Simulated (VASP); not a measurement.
# SrScGeH (P3m1) in VASP: further runs

Runs on SrScGeH. Level: PBE. Tasks: single point.

Everything below comes from runs of VASP 6.6.1. Logs are shortened: lines on timing, memory, paths and dates and some standing lists are left out, and cuts for length are marked.

### 1 The cell of the first run

It takes space group P3m1 (No. 156, trigonal). Conventional cell: a = 4.734 Å, b = 4.734 Å, c = 5.195 Å, α = 90.00°, β = 90.00°, γ = 120.00°. Around Sr (site symmetry 3m) lie 3 H at 2.75 Å. Sc (site symmetry 3m) is surrounded by 1 H at 2.08 Å. Ge (site symmetry 3m) is surrounded by 3 Sc at 2.76 Å. H (site symmetry 3m) is surrounded by 1 Sc at 2.08 Å.

The cell comes from a database or a generator and needn't be the stable form of this composition.

### 2 Single point, PBE (Al replaced by Sc, lengths x 1.063, strained and moved within the space group)

INCAR

```
PREC     = Accurate       # precision mode
ENCUT    = 520            # plane-wave cutoff, eV
EDIFF    = 1E-7           # SCF threshold, eV
ISMEAR   = 0              # smearing method
SIGMA    = 0.1            # smearing width, eV
LREAL    = False          # projectors in reciprocal space
LASPH    = True           # aspherical terms in the spheres
NELM     = 100            # most SCF steps
ALGO     = Normal         # electronic algorithm
ISIF     = 2              # what is computed and relaxed
LWAVE    = False          # write WAVECAR
LCHARG   = True           # write CHGCAR
GGA      = PE             # functional
LELF     = True           # ELF
LVHAR    = True         
NBANDS   = 26             # bands
```

KPOINTS

```
Automatic mesh
0
Gamma
  6 6 4
```

POSCAR

```
SrScGeH
1.0
    4.7337638229      0.0000000000      0.0000000000
   -2.3668819114      4.0995597261      0.0000000000
    0.0000000000      0.0000000000      5.1953971966
Sr Sc Ge H
1 1 1 1
Direct
    0.3333333300      0.6666666700      0.0222763097
    0.0000000000      0.0000000000      0.4791369704
    0.6666666700      0.3333333300      0.5494223883
    0.0000000000      0.0000000000      0.0783623316
```

Potentials or basis: VASP PAW PBE potentials, release 64 (Sr_sv, Sc_sv, Ge_d, H).

Command:

```
cat potpaw_PBE.64/Sr_sv/POTCAR potpaw_PBE.64/Sc_sv/POTCAR potpaw_PBE.64/Ge_d/POTCAR potpaw_PBE.64/H/POTCAR > POTCAR
mpirun -np 1 vasp_std > vasp.out
```

OUTCAR:

```text
PREC = Accurate
   ENCUT = 520
   EDIFF = 1E-7
   ISMEAR = 0
   LREAL = False
   LASPH = True
   NELM = 100
   ISIF = 2
   GGA = PE

 ion  position               nearest neighbor table
   1  0.333  0.667  0.022-   4 2.75   4 2.75   4 2.75   2 3.62   2 3.62   2 3.62   3 3.67   3 3.67
                             3 3.67   3 3.87   3 3.87   3 3.87   2 3.93   2 3.93   2 3.93
   2  0.000  0.000  0.479-   4 2.08   3 2.76   3 2.76   3 2.76   1 3.62   1 3.62   1 3.62   1 3.93
                             1 3.93   1 3.93
   3  0.667  0.333  0.549-   2 2.76   2 2.76   2 2.76   1 3.67   1 3.67   1 3.67   1 3.87   1 3.87
                             1 3.87
   4  0.000  0.000  0.078-   2 2.08   1 2.75   1 2.75   1 2.75

  LATTYP: Found a hexagonal cell.
 ALAT       =     4.7337638229
 C/A-ratio  =     1.0975193083

  Lattice vectors:

 A1 = (   4.7337638229,   0.0000000000,   0.0000000000)
 A2 = (  -2.3668819114,   4.0995597261,   0.0000000000)
 A3 = (   0.0000000000,   0.0000000000,   5.1953971966)

Analysis of symmetry for initial positions (statically):
=====================================================================
 Subroutine PRICEL returns:
 Original cell was already a primitive cell.

 Routine SETGRP: Setting up the symmetry group for a
 hexagonal supercell.

 Subroutine GETGRP returns: Found  6 space group operations
 (whereof  6 operations were pure point group operations)
 out of a pool of 24 trial point group operations.

The static configuration has the point symmetry C_3v.

Analysis of symmetry for dynamics (positions and initial velocities):
=====================================================================
 Subroutine PRICEL returns:
 Original cell was already a primitive cell.

 Routine SETGRP: Setting up the symmetry group for a
 hexagonal supercell.

 Subroutine GETGRP returns: Found  6 space group operations
 (whereof  6 operations were pure point group operations)
 out of a pool of 24 trial point group operations.

The dynamic configuration has the point symmetry C_3v.

 Subroutine INISYM returns: Found  6 space group operations
 (whereof  6 operations are pure point group operations),
 and found     1 'primitive' translations

----------------------------------------------------------------------------------------

                                     Primitive cell

  volume of cell :     100.8237

  direct lattice vectors                    reciprocal lattice vectors
     4.733763823  0.000000000  0.000000000     0.211248393  0.121964317  0.000000000
    -2.366881911  4.099559726  0.000000000     0.000000000  0.243928633  0.000000000
     0.000000000  0.000000000  5.195397197     0.000000000  0.000000000  0.192478065

  length of vectors
     4.733763823  4.733763823  5.195397197     0.243928633  0.243928633  0.192478065

  position of ions in fractional coordinates (direct lattice)
     0.333333330  0.666666670  0.022276310
     0.000000000  0.000000000  0.479136970
     0.666666670  0.333333330  0.549422388
     0.000000000  0.000000000  0.078362332

  ion indices of the primitive-cell ions
   primitive index   ion index
                 1           1
                 2           2
                 3           3
                 4           4

----------------------------------------------------------------------------------------

 KPOINTS: Automatic mesh

Automatic generation of k-mesh.
 Grid dimensions read from file:
 generate k-points for:    6    6    4

 Generating k-lattice:

  Cartesian coordinates                     Fractional coordinates (reciprocal lattice)
     0.035208065  0.020327386  0.000000000     0.166666667  0.000000000  0.000000000
     0.000000000  0.040654772  0.000000000     0.000000000  0.166666667  0.000000000
     0.000000000  0.000000000  0.048119516     0.000000000  0.000000000  0.250000000

  Length of vectors
     0.040654772  0.040654772  0.048119516

  Shift w.r.t. Gamma in fractional coordinates (k-lattice)
     0.000000000  0.000000000  0.000000000

 Subroutine IBZKPT returns following result:
 ===========================================

 Found     24 irreducible k-points:

 Following reciprocal coordinates:
            Coordinates               Weight
  0.000000  0.000000  0.000000      1.000000
  0.166667 -0.000000  0.000000      6.000000
  0.333333 -0.000000  0.000000      6.000000
  0.500000 -0.000000  0.000000      3.000000
  0.166667  0.166667  0.000000      6.000000
  0.333333  0.166667  0.000000     12.000000
[... 16 lines left out ...]
  0.333333  0.166667  0.500000     12.000000
  0.333333  0.333333  0.500000      2.000000
   k-points           NKPTS =     24   k-points in BZ     NKDIM =     24   number of bands    NBANDS=     26
   number of dos      NEDOS =    301   number of ions     NIONS =      4
   total plane-waves  NPLWV =  51840
   dimension x,y,z NGX =    36 NGY =   36 NGZ =   40
   dimension x,y,z NGXF=    72 NGYF=   72 NGZF=   80
   ions per type =               1   1   1   1
   NGX,Y,Z   is equivalent  to a cutoff of  12.64, 12.64, 12.80 a.u.
   NGXF,Y,Z  is equivalent  to a cutoff of  25.29, 25.29, 25.60 a.u.
 SYSTEM =  unknown system
   PREC   = accura    normal or accurate (medium, high low for compatibility)
   ISTART =      0    job   : 0-new  1-cont  2-samecut
   ICHARG =      2    charge: 1-file 2-atom 10-const
   ISPIN  =      1    spin polarized calculation?
   LNONCOLLINEAR =      F non collinear calculations
   LSORBIT =      F    spin-orbit coupling
   LASPH  =      T    aspherical Exc in radial PAW
   ENCUT  =  520.0 eV  38.22 Ry    6.18 a.u.   8.80  8.80  9.66*2*pi/ulx,y,z
   NELM   =    100;   NELMIN=  2; NELMDL= -5     # of ELM steps
   EDIFF  = 0.1E-06   stopping-criterion for ELM
   LREAL  =      F    real-space projection
   EDIFFG = 0.1E-05   stopping-criterion for IOM
   NSW    =      0    number of steps for IOM
   IBRION =     -1    ionic relax: 0-MD 1-quasi-New 2-CG
   NFREE  =      0    steps in history (QN), initial steepest desc. (CG)
   ISIF   =      2    stress and relaxation
   ISYM   =      2    0-nonsym 1-usesym 2-fastsym
   POTIM  = 0.5000    time-step for ionic-motion
   TEBEG  =    0.0;   TEEND  =   0.0 temperature during run
   PSTRESS=    0.0 pullay stress
   NELECT =      36.0000    total number of electrons
   NUPDOWN=      -1.0000    fix difference up-down
   EMIN   =  10.00;   EMAX   =-10.00  energy-range for DOS
   EFERMI =   0.00;   METHOD = LEGACY
   ISMEAR =     0;   SIGMA  =   0.10  broadening in eV -4-tet -1-fermi 0-gaus
   EFERMI_NEDOS =   21; number of points for ismear=-14 and -15
   IALGO  =     38    algorithm
   IMIX   =      4    mixing-type and parameters
     AMIX     =   0.40;   BMIX     =  1.00
     AMIX_MAG =   1.60;   BMIX_MAG =  1.00
  volume/ion in A,a.u.               =      25.21       170.10
  Fermi-wavevector in a.u.,A,eV,Ry     =   1.161417  2.194760 18.352752  1.348889
  Thomas-Fermi vector in A             =   2.297989
   LORBIT       =      0    0 simple, 1 ext, 2 COOP (PROOUT), +10 PAW based schemes
   GGA     = PE    functional components
   LHFCALC =     F    Hartree Fock is set to
   AEXX    =    0.0000 exact exchange contribution
   IVDW    =     0    specifies the selected vdW correction
   LEPSILON=     F    determine dielectric tensor
   LRPA    =     F    only Hartree local field effects (RPA)
 non-spin polarized calculation
 Gauss-broadening in eV      SIGMA  =   0.10
  energy-cutoff  :      520.00
  volume of cell :      100.82
 maximum number of plane-waves:      2756
 NGX is ok and might be reduce to    36
   NGX = 17   NGY = 17   NGZ = 19

 number of electron      36.0000022 magnetization

 Free energy of the ion-electron system (eV)
  ---------------------------------------------------
  ext. energy  EPLUGINS =         0.00000000
  ---------------------------------------------------
  free energy    TOTEN  =       -17.75201654 eV

  energy without entropy =      -17.75201638  energy(sigma->0) =      -17.75201646

 E-fermi :   2.4229     XC(G=0):  -8.7733

 val. band max:        2.1123301017   @ k =   0.5000  -0.0000   0.0000
 cond. band min:       2.7264003561   @ k =   0.3333   0.3333   0.5000
 fundamental gap:      0.6140702545
 Fermi energy:         2.4228735828

 k-point     1 :       0.0000    0.0000    0.0000
  band No.  band energies     occupation
      1     -47.4790      2.00000
      2     -33.4291      2.00000
      3     -26.1924      2.00000
      4     -26.0604      2.00000
      5     -26.0604      2.00000
      6     -20.7668      2.00000
[... 18 lines left out ...]
     25       6.4871      0.00000
     26       6.4876      0.00000

 k-point     2 :       0.1667   -0.0000    0.0000
  band No.  band energies     occupation
      1     -47.4789      2.00000
      2     -33.4285      2.00000
      3     -26.1923      2.00000
      4     -26.0617      2.00000
      5     -26.0605      2.00000
      6     -20.7664      2.00000
[... 18 lines left out ...]
     25       6.4510      0.00000
     26       6.6188      0.00000

 k-point     3 :       0.3333   -0.0000    0.0000
  band No.  band energies     occupation
      1     -47.4788      2.00000
      2     -33.4274      2.00000
      3     -26.1920      2.00000
      4     -26.0643      2.00000
      5     -26.0607      2.00000
      6     -20.7654      2.00000
[... 18 lines left out ...]
     25       6.4780      0.00000
     26       6.9302      0.00000

 k-point     4 :       0.5000   -0.0000    0.0000
  band No.  band energies     occupation
      1     -47.4787      2.00000
      2     -33.4268      2.00000
      3     -26.1919      2.00000
      4     -26.0657      2.00000
      5     -26.0608      2.00000
      6     -20.7649      2.00000
[... 18 lines left out ...]
     25       6.4364      0.00000
     26       7.0176      0.00000
[... 496 lines left out ...]
      1     -47.4788      2.00000
      2     -33.4274      2.00000
      3     -26.1934      2.00000
      4     -26.0635      2.00000
      5     -26.0608      2.00000
      6     -20.7655      2.00000
[... 18 lines left out ...]
     25       6.5231      0.00000
     26       6.7109      0.00000

 k-point    23 :       0.3333    0.1667    0.5000
  band No.  band energies     occupation
      1     -47.4787      2.00000
      2     -33.4265      2.00000
      3     -26.1934      2.00000
      4     -26.0651      2.00000
      5     -26.0614      2.00000
      6     -20.7647      2.00000
[... 18 lines left out ...]
     25       6.8122      0.00000
     26       6.9917      0.00000

 k-point    24 :       0.3333    0.3333    0.5000
  band No.  band energies     occupation
      1     -47.4787      2.00000
      2     -33.4262      2.00000
      3     -26.1934      2.00000
      4     -26.0646      2.00000
      5     -26.0627      2.00000
      6     -20.7644      2.00000
[... 18 lines left out ...]
     25       6.7468      0.00000
     26       6.8998      0.00000

------------------------ aborting loop because EDIFF is reached ----------------------------------------

  FORCE on cell =-STRESS in cart. coord.  units (eV):
  Direction    XX          YY          ZZ          XY          YZ          ZX
  --------------------------------------------------------------------------------------
  -------------------------------------------------------------------------------------
  Total       -3.0050474     -3.0050474     -2.3890477     -0.0000000      0.0000000      0.0000000
  in kB      -47.7528552    -47.7528552    -37.9640763     -0.0000000      0.0000000      0.0000000
  external PRESSURE =     -44.4899289 kB  Pullay stress =       0.0000000 kB

 VOLUME and BASIS-vectors are now :
 -----------------------------------------------------------------------------
  energy-cutoff  :      520.00
  volume of cell :      100.82
      direct lattice vectors                 reciprocal lattice vectors
     4.733763823  0.000000000  0.000000000     0.211248393  0.121964317  0.000000000
    -2.366881911  4.099559726  0.000000000     0.000000000  0.243928633  0.000000000
     0.000000000  0.000000000  5.195397197     0.000000000  0.000000000  0.192478065

 POSITION                                       TOTAL-FORCE (eV/Angst)
 -----------------------------------------------------------------------------------
     -0.00000      2.73304      0.11573         0.000000     -0.000000     -0.315159
      0.00000      0.00000      2.48931        -0.000000     -0.000000      0.275437
      2.36688      1.36652      2.85447        -0.000000     -0.000000     -0.119222
      0.00000      0.00000      0.40712         0.000000      0.000000      0.158945
 -----------------------------------------------------------------------------------
    total drift:                                0.000004     -0.000002      0.000984

  FREE ENERGIE OF THE ION-ELECTRON SYSTEM (eV)
  ---------------------------------------------------
  free  energy   TOTEN  =       -17.7520165435 eV

  energy  without entropy=      -17.7520163849  energy(sigma->0) =      -17.75201646
```

It took 30 s on 1 thread of Intel Xeon 6975P-C (Granite Rapids), shared host; peak memory 0.26 GiB.

What came out:

| Item | Value |
| --- | --- |
| Free energy | -17.7520 eV |
| Pressure | -4.4 GPa |
| Largest force | 0.315 eV/Å |
| Band gap on the k mesh | 0.61 eV, indirect (least direct gap 1.15 eV) |

Forces in eV/Å, atoms in the order of the input:
```
Sr   0.000  0.000 -0.315
Sc   0.000  0.000  0.275
Ge   0.000  0.000 -0.119
H    0.000  0.000  0.159
```

### 3 Single point, PBE (Al replaced by Sc, lengths x 1.063, strained and moved within the space group)

INCAR

```
SYSTEM = SrScGeH
  PREC = Accurate
  ENCUT = 520
  EDIFF = 1E-6
  ISMEAR = 0
  SIGMA = 0.02
  LREAL = .FALSE.
  LASPH = .TRUE.
  NELM = 100
  ALGO = Normal
  ISIF = 2
  LWAVE = .FALSE.
  LCHARG = .FALSE.
  GGA = PE
  NBANDS = 26
```

KPOINTS

```
regular mesh
0
G
  9 9 6
  0 0 0
```

POSCAR is that of step 2.

Potentials or basis: VASP PAW PBE potentials, release 64 (Sr_sv, Sc_sv, Ge_d, H).

Command:

```
cat potpaw_PBE.64/Sr_sv/POTCAR potpaw_PBE.64/Sc_sv/POTCAR potpaw_PBE.64/Ge_d/POTCAR potpaw_PBE.64/H/POTCAR > POTCAR
mpirun -np 1 vasp_std > vasp.out
```

It took 63 s on 1 thread of Intel Xeon 6975P-C (Granite Rapids), shared host; peak memory 0.34 GiB.

It converged, with:

| Property | Result |
| --- | --- |
| Free energy | -17.7538 eV |
| Pressure | -4.5 GPa |
| Largest force | 0.314 eV/Å |
| Band gap on the k mesh | 0.64 eV, indirect (least direct gap 1.19 eV) |

Forces in eV/Å, atoms in the order of the input:
```
Sr   0.000  0.000 -0.314
Sc   0.000  0.000  0.274
Ge   0.000  0.000 -0.119
H    0.000  0.000  0.159
```

Stress tensor (GPa, compression positive):
```
-4.77  0.00  0.00
 0.00 -4.77  0.00
 0.00  0.00 -3.84
```

Levels at points of the mesh, in eV from the valence-band top:
```tsv
k point	band 14	band 15	band 16	band 17	band 18	band 19	band 20	band 21	band 22	band 23
(0.00, 0.00, 0.00)	-7.54	-3.72	-0.58	-0.58	-0.03	1.65	1.65	2.25	2.75	2.75
(0.00, 0.00, 0.50)	-7.19	-4.16	-0.60	-0.60	-0.16	1.22	1.22	2.45	3.47	3.66
```

Caveat: an odd mesh through Γ misses points on the zone boundary, where band edges often lie.
